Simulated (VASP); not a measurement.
# Gap of CaB6, level by level, part 2 of 6

Aim: compute the gap of CaB6 from the cheapest level upwards and hold each value against experiment. LASPH is on for some levels and off for others; the table marks which. The start is a cell from a database of measured crystal structures.

VASP 6.6.1, plane waves and PAW; the level of theory is named at each step.

So far, least gap on mesh and path (eV): step 2 (bands, level LDA) 0.0806.

The database entry behind the starting cell differs from later determinations by our own check (0.1 to 0.3 % short, old inner coordinate), so it need not match the best structure at ambient conditions.

### Step 3. Bands with PBEsol

This step: PBEsol; plane waves and PAW (Ca_sv, B) (VASP 6.6.1).

PBEsol restores the gradient expansion of exchange and is tuned for the cells of solids.

INCAR reads:

```
SYSTEM = CaB6
PREC = Accurate
ENCUT = 420
EDIFF = 1E-06
NELM = 100
ISMEAR = 0
SIGMA = 0.02
LREAL = .FALSE.
ALGO = Normal
GGA = PS
NBANDS = 32
LORBIT = 11
LWAVE = .FALSE.
LCHARG = .FALSE.
KPAR = 8
```

POSCAR reads:

```
CaB6
1.0
    4.1450000000      0.0000000000      0.0000000000
    0.0000000000      4.1450000000      0.0000000000
    0.0000000000      0.0000000000      4.1450000000
Ca B
1 6
Direct
    0.5000000000      0.5000000000      0.5000000000
    0.0000000000      0.0000000000      0.2930000000
    0.0000000000      0.0000000000      0.7070000000
    0.2930000000      0.0000000000      0.0000000000
    0.7070000000      0.0000000000      0.0000000000
    0.0000000000      0.2930000000      0.0000000000
    0.0000000000      0.7070000000      0.0000000000
```

KPOINTS reads:

```
Automatic mesh
0
Gamma
4 4 4
0 0 0
```

KPOINTS_OPT reads:

```
Line mode
12
Line-mode
Reciprocal
  0.00000000   0.00000000   0.00000000 GAMMA
  0.00000000   0.50000000   0.00000000 X

  0.00000000   0.50000000   0.00000000 X
  0.50000000   0.50000000   0.00000000 M

  0.50000000   0.50000000   0.00000000 M
  0.00000000   0.00000000   0.00000000 GAMMA

  0.00000000   0.00000000   0.00000000 GAMMA
  0.50000000   0.50000000   0.50000000 R

  0.50000000   0.50000000   0.50000000 R
  0.00000000   0.50000000   0.00000000 X

  0.50000000   0.50000000   0.00000000 M
  0.50000000   0.50000000   0.50000000 R
```

PAW data sets: Ca_sv and B (PBE family, release 64).

The run is started by

```sh
> mpirun -np 8 vasp_std
```

Numbers of over 12 decimals in the logs are rounded to 6 here.

The log of the run:

```text
[banner, memory and clock lines left out]
running    8 mpi-ranks, on    1 nodes
 distrk:  each k-point on    1 cores,    8 groups
 distr:  one band on    1 cores,    1 groups

 POSCAR found type information on POSCAR CaB
 POSCAR found :  2 types and       7 ions
 [... a notice as in an earlier step ...]

 [... a notice as in an earlier step ...]

 LDA part: xc-table for (Slater+PW92), standard interpolation
 POSCAR, INCAR and KPOINTS ok, starting setup
 FFT: planning ... GRIDC
 FFT: planning ... GRID_SOFT
 FFT: planning ... GRID
 WAVECAR not read
 entering main loop
       N       E                     dE             d eps       ncg     rms          rms(c)
DAV:   1     0.121277863281E+03    0.12128E+03   -0.10925E+04   640   0.697E+02
DAV:   2    -0.445711725784E+02   -0.16585E+03   -0.15706E+03   752   0.206E+02
DAV:   3    -0.523435973189E+02   -0.77724E+01   -0.76996E+01  1048   0.388E+01
DAV:   4    -0.524772418645E+02   -0.13364E+00   -0.13353E+00   840   0.377E+00
DAV:   5    -0.524779189734E+02   -0.67711E-03   -0.67709E-03   816   0.294E-01    0.104E+01
DAV:   6    -0.477647416714E+02    0.47132E+01   -0.34039E+00   760   0.916E+00    0.514E+00
DAV:   7    -0.469692504353E+02    0.79549E+00   -0.22478E+00   792   0.619E+00    0.154E+00
DAV:   8    -0.469909665660E+02   -0.21716E-01   -0.48878E-01   736   0.320E+00    0.891E-01
DAV:   9    -0.469543302216E+02    0.36636E-01   -0.42164E-02   736   0.102E+00    0.208E-01
DAV:  10    -0.469534121332E+02    0.91809E-03   -0.13472E-02   816   0.491E-01    0.118E-01
DAV:  11    -0.469532498106E+02    0.16232E-03   -0.32224E-03   720   0.254E-01    0.290E-02
DAV:  12    -0.469532204248E+02    0.29386E-04   -0.10571E-04   712   0.497E-02    0.124E-02
DAV:  13    -0.469532234484E+02   -0.30237E-05   -0.10688E-05   792   0.164E-02    0.325E-03
DAV:  14    -0.469532230084E+02    0.44002E-06   -0.26070E-07   440   0.244E-03
   1 F= -.46953223E+02 E0= -.46953223E+02  d E =-.628987E-06
 Start KPOINTS_OPT (optional k-point list driver)
k-point batch [1-10\72]
       N       E                     dE             ncg
DAV:   1    -0.320591980230E+03   -0.26066E+04      640
DAV:   2    -0.186969311993E+04   -0.15491E+04      728
DAV:   3    -0.193816604383E+04   -0.68473E+02     1072
DAV:   4    -0.193955593709E+04   -0.13899E+01      832
DAV:   5    -0.193956039697E+04   -0.44599E-02      792
DAV:   6    -0.193956048093E+04   -0.83951E-04      800
DAV:   7    -0.193956048260E+04   -0.16708E-05      704
DAV:   8    -0.193956048265E+04   -0.56953E-07      512
[...]
k-point batch [71-72\72]
       N       E                     dE             ncg
DAV:   1     0.707963048634E+04   -0.18727E+04      128
DAV:   2     0.673809418121E+04   -0.34154E+03      168
DAV:   3     0.672202244598E+04   -0.16072E+02      200
DAV:   4     0.672186157690E+04   -0.16087E+00      152
DAV:   5     0.672185998728E+04   -0.15896E-02      136
DAV:   6     0.672185996242E+04   -0.24862E-04      160
DAV:   7     0.672185996198E+04   -0.44562E-06      128
```

Elapsed: 11 s, on 8 MPI ranks of AMD EPYC 9R45, shared host; peak memory 1.3 GiB.

OUTCAR, selected parts (step 3):

```text
The static configuration has the point symmetry O_h .

 Found     10 irreducible k-points:

   NELECT =      28.0000    total number of electrons

 E-fermi :   4.4734

 k-point     1 :       0.0000    0.0000    0.0000
  band No.  band energies     occupation
    ...
     10      -0.4516      2.00000
     11      -0.4516      2.00000
     12       4.0495      2.00000
     13       4.0495      2.00000
     14       4.0495      2.00000
     15       7.6220      0.00000
     16       7.6220      0.00000
     17       7.6220      0.00000
     18       7.9309      0.00000
     19       7.9309      0.00000
    ...

 k-point     2 :       0.2500    0.0000    0.0000
  band No.  band energies     occupation
    ...
     10      -0.2542      2.00000
     11       1.3783      2.00000
     12       2.9427      2.00000
     13       2.9427      2.00000
     14       4.2203      2.00000
     15       5.5118      0.00000
     16       8.1456      0.00000
     17       8.1456      0.00000
     18       8.3005      0.00000
     19       8.7952      0.00000
    ...

  Total        0.1974045      0.1974045      0.1974045     -0.0000000     -0.0000000      0.0000000
  in kB        4.4411355      4.4411355      4.4411355     -0.0000000     -0.0000000      0.0000000
  external PRESSURE =       4.4411355 kB  Pullay stress =       0.0000000 kB

 POSITION                                       TOTAL-FORCE (eV/Angst)
 -----------------------------------------------------------------------------------
      2.07250      2.07250      2.07250         0.000000     -0.000000     -0.000000
      0.00000      0.00000      1.21448         0.000000     -0.000000      1.325635
      0.00000      0.00000      2.93052         0.000000     -0.000000     -1.325635
      1.21448      0.00000      0.00000         1.325635     -0.000000     -0.000000
      2.93052      0.00000      0.00000        -1.325635     -0.000000     -0.000000
      0.00000      1.21448      0.00000         0.000000      1.325635      0.000000
      0.00000      2.93052      0.00000        -0.000000     -1.325635     -0.000000
 -----------------------------------------------------------------------------------
    total drift:                                0.000000      0.000000      0.000000

  FREE ENERGIE OF THE ION-ELECTRON SYSTEM (eV)
  ---------------------------------------------------
  free  energy   TOTEN  =       -46.9532230084 eV

  energy  without entropy=      -46.9532223794  energy(sigma->0) =      -46.95322269

 total charge
# of ion       s       p       d       tot
------------------------------------------
    1        2.012   5.838   0.207   8.057
    2        0.697   1.387   0.000   2.084
    3        0.697   1.387   0.000   2.084
    4        0.697   1.387   0.000   2.084
    5        0.697   1.387   0.000   2.084
    6        0.697   1.387   0.000   2.084
    7        0.697   1.387   0.000   2.084
--------------------------------------------------
tot          6.192  14.160   0.207  20.559

[... 8 parts as in an earlier step ...]

[... 5 further parts left out ...]
```

The PAW data sets were made with PBE, which is usual practice but a small mismatch for other functionals.

Numbers from this step:

| Quantity | Value |
| --- | --- |
| free energy (TOTEN) | -46.95 eV |
| Fermi energy | 4.473 eV |
| pressure | 0.4441 GPa |
| least gap on mesh and path | 0.1091 eV |
| least direct gap on mesh and path | 0.1091 eV |

The electronic bands at the labelled points (eV, zero at the valence-band top; v1 is the highest filled band, c1 the lowest empty one):

| point | v4 | v3 | v2 | v1 | c1 | c2 | c3 | c4 |
| --- | --- | --- | --- | --- | --- | --- | --- | --- |
| Γ | -4.87 | -0.37 | -0.37 | -0.37 | 3.20 | 3.20 | 3.20 | 3.51 |
| 0.45 of the way | -3.27 | -1.35 | -1.35 | -0.22 | 1.26 | 3.76 | 3.76 | 3.83 |
| X | -2.29 | -2.29 | -1.48 | 0.00 | 0.11 | 3.37 | 3.37 | 3.90 |
| 0.55 of the way | -2.54 | -2.47 | -1.63 | -1.30 | 1.69 | 3.27 | 4.53 | 4.63 |
| M | -2.60 | -2.60 | -1.19 | -1.19 | 3.25 | 3.25 | 4.14 | 4.48 |
| 0.45 of the way | -2.80 | -2.46 | -1.92 | -1.30 | 2.22 | 2.48 | 4.17 | 4.18 |
| Γ | -4.87 | -0.37 | -0.37 | -0.37 | 3.20 | 3.20 | 3.20 | 3.51 |
| 0.45 of the way | -2.85 | -2.50 | -2.50 | -1.95 | 3.24 | 3.24 | 4.32 | 4.37 |
| R | -4.21 | -0.89 | -0.89 | -0.89 | 4.30 | 4.87 | 4.87 | 4.97 |
| 0.45 of the way | -3.39 | -2.32 | -2.12 | -1.07 | 3.26 | 4.20 | 4.32 | 4.67 |
| X | -2.29 | -2.29 | -1.48 | 0.00 | 0.11 | 3.37 | 3.37 | 3.90 |
| jump to M | -2.60 | -2.60 | -1.19 | -1.19 | 3.25 | 3.25 | 4.14 | 4.48 |
| 0.55 of the way | -3.63 | -2.40 | -0.96 | -0.96 | 4.51 | 4.60 | 4.60 | 4.61 |
| R | -4.21 | -0.89 | -0.89 | -0.89 | 4.30 | 4.87 | 4.87 | 4.97 |

Of the projections kept (Ca, B), the largest for each band there; the rest of the weight can lie on other orbitals:

| point | v4 | v3 | v2 | v1 | c1 | c2 | c3 | c4 |
| --- | --- | --- | --- | --- | --- | --- | --- | --- |
| Γ | B 0.96 | B 0.92 | B 0.92 | B 0.92 | B 1.00 | B 1.00 | B 1.00 | Ca 0.84 |
| X | B 0.98 | B 0.98 | B 0.98 | B 1.00 | Ca 0.52 | Ca 0.63 | Ca 0.63 | Ca 0.51 |
| M | B 0.91 | B 0.91 | B 1.00 | B 1.00 | B 0.91 | B 0.91 | Ca 0.94 | Ca 0.78 |
| Γ | B 0.96 | B 0.92 | B 0.92 | B 0.92 | B 1.00 | B 1.00 | B 1.00 | Ca 0.84 |
| R | B 0.94 | B 1.00 | B 1.00 | B 1.00 | Ca 1.00 | Ca 1.00 | Ca 1.00 | Ca 0.91 |
| X | B 0.98 | B 0.98 | B 0.98 | B 1.00 | Ca 0.52 | Ca 0.63 | Ca 0.63 | Ca 0.51 |

Force by atom:

| atom | x (eV/Å) | y (eV/Å) | z (eV/Å) | size |
| --- | --- | --- | --- | --- |
| Ca1 | 0.00 | 0.00 | 0.00 | 0.00 |
| B2 | 0.00 | 0.00 | 1.33 | 1.33 |
| B3 | 0.00 | 0.00 | -1.33 | 1.33 |
| B4 | 1.33 | 0.00 | 0.00 | 1.33 |
| B5 | -1.33 | 0.00 | 0.00 | 1.33 |
| B6 | 0.00 | 1.33 | 0.00 | 1.33 |
| B7 | 0.00 | -1.33 | 0.00 | 1.33 |

The gap is 0.11 eV, direct at X. Against LDA that is +0.03 eV; the cost is about the same. The gap lies -1.04 eV from the measured 1.15 eV.

### Step 4. Bands with PBE

This step: PBE; plane waves and PAW (Ca_sv, B) (VASP 6.6.1).

PBE, the usual starting point, adds the gradient of the density.

Changes to INCAR since step 3:

```diff
@@ -9,3 +9,3 @@
 ALGO = Normal
-GGA = PS
+GGA = PE
 NBANDS = 32
```

POSCAR is that of step 3.

KPOINTS is that of step 3.

KPOINTS_OPT is that of step 3.

The run is started by

```sh
> mpirun -np 8 vasp_std
```

The log of the run:

```text
[banner, memory and clock lines left out]
running    8 mpi-ranks, on    1 nodes
[...]
[... a notice as in an earlier step ...]

 LDA part: xc-table for (Slater+PW92), standard interpolation
 POSCAR, INCAR and KPOINTS ok, starting setup
[...]
entering main loop
       N       E                     dE             d eps       ncg     rms          rms(c)
DAV:   1     0.123899494305E+03    0.12390E+03   -0.10947E+04   640   0.697E+02
DAV:   2    -0.426188353244E+02   -0.16652E+03   -0.15774E+03   752   0.206E+02
DAV:   3    -0.504610887340E+02   -0.78423E+01   -0.77700E+01  1064   0.389E+01
DAV:   4    -0.505963017369E+02   -0.13521E+00   -0.13509E+00   848   0.381E+00
[...]
DAV:  12    -0.448699236723E+02    0.64107E-05   -0.96612E-05   784   0.483E-02    0.672E-03
DAV:  13    -0.448699258356E+02   -0.21633E-05   -0.51505E-06   768   0.110E-02    0.256E-03
DAV:  14    -0.448699256944E+02    0.14118E-06   -0.37754E-07   600   0.353E-03
   1 F= -.44869926E+02 E0= -.44869926E+02  d E =-.358389E-11
 Start KPOINTS_OPT (optional k-point list driver)
k-point batch [1-10\72]
       N       E                     dE             ncg
DAV:   1    -0.308056012655E+03   -0.25940E+04      640
DAV:   2    -0.186384114237E+04   -0.15558E+04      728
DAV:   3    -0.193286464931E+04   -0.69024E+02     1072
DAV:   4    -0.193429134628E+04   -0.14267E+01      840
DAV:   5    -0.193429604120E+04   -0.46949E-02      800
DAV:   6    -0.193429612946E+04   -0.88258E-04      808
DAV:   7    -0.193429613093E+04   -0.14708E-05      704
DAV:   8    -0.193429613098E+04   -0.48331E-07      496
[...]
k-point batch [71-72\72]
       N       E                     dE             ncg
DAV:   1     0.708234256573E+04   -0.18700E+04      128
DAV:   2     0.673939241317E+04   -0.34295E+03      168
DAV:   3     0.672322936675E+04   -0.16163E+02      192
DAV:   4     0.672306089295E+04   -0.16847E+00      152
DAV:   5     0.672305912924E+04   -0.17637E-02      136
DAV:   6     0.672305910058E+04   -0.28657E-04      160
DAV:   7     0.672305910006E+04   -0.52447E-06      128
```

Wall time 11 s (8 MPI ranks); peak memory 1.3 GiB; 81 s of CPU time.

From OUTCAR (step 4):

```text
  Total        1.1170201      1.1170201      1.1170201      0.0000000      0.0000000      0.0000000
  in kB       25.1303160     25.1303160     25.1303160      0.0000000      0.0000000      0.0000000
  external PRESSURE =      25.1303160 kB  Pullay stress =       0.0000000 kB

 POSITION                                       TOTAL-FORCE (eV/Angst)
 -----------------------------------------------------------------------------------
      2.07250      2.07250      2.07250         0.000000      0.000000      0.000000
      0.00000      0.00000      1.21448         0.000000      0.000000      1.342546
      0.00000      0.00000      2.93052        -0.000000      0.000000     -1.342546
      1.21448      0.00000      0.00000         1.342546      0.000000      0.000000
      2.93052      0.00000      0.00000        -1.342546      0.000000     -0.000000
      0.00000      1.21448      0.00000        -0.000000      1.342546     -0.000000
      0.00000      2.93052      0.00000         0.000000     -1.342546      0.000000
 -----------------------------------------------------------------------------------
    total drift:                                0.000000      0.000000      0.000000

  FREE ENERGIE OF THE ION-ELECTRON SYSTEM (eV)
  ---------------------------------------------------
  free  energy   TOTEN  =       -44.8699256944 eV

  energy  without entropy=      -44.8699256944  energy(sigma->0) =      -44.86992569

[... 2 parts as in an earlier step ...]

[... 1 further part left out ...]
[key lines of the parts left out:]
E-fermi :   4.5969
```

At this level the cell is under a pressure of 2.5 GPa, so at these settings it is away from equilibrium.

Electronic bands along the path, in eV, zero at the valence-band top; v1 is the highest filled band, c1 the lowest empty one:

| point | v4 | v3 | v2 | v1 | c1 | c2 | c3 | c4 |
| --- | --- | --- | --- | --- | --- | --- | --- | --- |
| Γ | -4.90 | -0.36 | -0.36 | -0.36 | 3.23 | 3.23 | 3.23 | 3.54 |
| 0.45 of the way | -3.28 | -1.33 | -1.33 | -0.22 | 1.32 | 3.77 | 3.77 | 3.86 |
| X | -2.27 | -2.27 | -1.49 | 0.00 | 0.19 | 3.38 | 3.38 | 3.91 |
| 0.55 of the way | -2.56 | -2.45 | -1.62 | -1.32 | 1.76 | 3.31 | 4.52 | 4.61 |
| M | -2.58 | -2.58 | -1.21 | -1.21 | 3.33 | 3.33 | 4.14 | 4.45 |
| 0.45 of the way | -2.80 | -2.48 | -1.90 | -1.29 | 2.28 | 2.53 | 4.17 | 4.18 |
| Γ | -4.90 | -0.36 | -0.36 | -0.36 | 3.23 | 3.23 | 3.23 | 3.54 |
| 0.45 of the way | -2.87 | -2.48 | -2.48 | -1.94 | 3.27 | 3.27 | 4.31 | 4.40 |
| R | -4.18 | -0.90 | -0.90 | -0.90 | 4.43 | 4.83 | 4.83 | 4.94 |
| 0.45 of the way | -3.38 | -2.31 | -2.14 | -1.08 | 3.29 | 4.20 | 4.33 | 4.64 |
| X | -2.27 | -2.27 | -1.49 | 0.00 | 0.19 | 3.38 | 3.38 | 3.91 |
| jump to M | -2.58 | -2.58 | -1.21 | -1.21 | 3.33 | 3.33 | 4.14 | 4.45 |
| 0.55 of the way | -3.60 | -2.41 | -0.97 | -0.97 | 4.50 | 4.59 | 4.60 | 4.60 |
| R | -4.18 | -0.90 | -0.90 | -0.90 | 4.43 | 4.83 | 4.83 | 4.94 |

Of the projections kept (Ca, B), the largest for each band there; the rest of the weight can lie on other orbitals:

| point | v4 | v3 | v2 | v1 | c1 | c2 | c3 | c4 |
| --- | --- | --- | --- | --- | --- | --- | --- | --- |
| Γ | B 0.97 | B 0.92 | B 0.92 | B 0.92 | B 1.00 | B 1.00 | B 1.00 | Ca 0.85 |
| X | B 0.98 | B 0.98 | B 0.98 | B 1.00 | Ca 0.52 | Ca 0.64 | Ca 0.64 | Ca 1.00 |
| M | B 0.91 | B 0.91 | B 1.00 | B 1.00 | B 0.91 | B 0.91 | Ca 0.94 | Ca 0.79 |
| Γ | B 0.97 | B 0.92 | B 0.92 | B 0.92 | B 1.00 | B 1.00 | B 1.00 | Ca 0.85 |
| R | B 0.95 | B 1.00 | B 1.00 | B 1.00 | Ca 1.00 | Ca 1.00 | Ca 1.00 | Ca 0.92 |
| X | B 0.98 | B 0.98 | B 0.98 | B 1.00 | Ca 0.52 | Ca 0.64 | Ca 0.64 | Ca 1.00 |

The gap is 0.19 eV, direct at X. Against LDA that is +0.11 eV; the cost is about the same. The gap lies -0.96 eV from the measured 1.15 eV.

(Part 2 of 6 ends here.)

[Lines on the potential files, build, host, timing and source positions are cut from VASP's logs without a mark.]

[Logs are printed without paths, hosts, clocks, repeated set-up lines and the standing remarks that a program may print on its own settings, such as how far it seeks lower states.]

[Hosts, paths, dates, database ids (printed as entryN), source tags and the programs' standing remarks are cut or masked in the printed files.]

[A measured line is paired with the nearest computed mode of its activity, which favours agreement.]

[In band tables of VASP the shares of atoms and orbitals are scaled to a sum of 1 inside the atoms' spheres.]
